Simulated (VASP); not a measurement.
Input of a VASP 6.6.1 run:

File INCAR:

```
PREC = Accurate
ENCUT = 520
EDIFF = 1E-7
ISMEAR = 0
SIGMA = 0.1
LREAL = False
LASPH = True
NELM = 60
ALGO = Fast
ISIF = 4
LWAVE = False
LCHARG = False
GGA = PS
IBRION = 2
NSW = 80
EDIFFG = -0.002
```

KPOINTS

```
regular mesh
0
Gamma
  16 16 16
```

Contents of POSCAR:

```
LaC2                                    
1.0
   -1.9829073923      1.9829073923      3.3289076429
    1.9829073923     -1.9829073923      3.3289076429
    1.9829073923      1.9829073923     -3.3289076429
  La              C             
     1     2
Direct
     0.0000000000000000    0.0000000000000000    0.0000000000000000
     0.4007373789873157    0.4007373789873157    0.0000000000000000
     0.5992626210126843    0.5992626210126843    0.0000000000000000
```

Potentials or basis: VASP PAW PBE potentials, release 64 (La, C).

Command:

```bash
$ cat potpaw_PBE.64/La/POTCAR potpaw_PBE.64/C/POTCAR > POTCAR
$ mpirun -np 1 vasp_std > vasp.out
```

Problem. What does it give for the band gap on the k mesh?

Solution. None (metal or under the smearing width).

The path:
```
step  energy change (eV)  largest force (eV/Å)  pressure (GPa)  volume (Å³)
   1              0.0000                1.1976           -6.75        52.36
   2              0.5450               10.4268            7.16        52.36
   3             -0.0164                0.0137           -5.17        52.36
   4             -0.0164                0.0519           -5.12        52.36
   5             -0.0164                0.0820           -5.08        52.36
   6             -0.0171                0.0130           -5.01        52.36
   7             -0.0171                0.0056           -5.00        52.36
   8             -0.0171                0.0043           -5.00        52.36
   9             -0.0171                0.0259           -5.04        52.36
  10             -0.0171                0.0022           -5.00        52.36
  11             -0.0171                0.0010           -5.01        52.36
```

Caveat: the PAW data sets were made with another functional, which shifts forces and pressure a little. Spin-orbit coupling is left out, which matters for the levels of La.

Run time: the PBEsol cell relaxation behind this (3 atoms in its input) needed 25 min (wall time) on one MPI rank of Intel Xeon 6975P-C (Granite Rapids). The host was shared with other jobs.
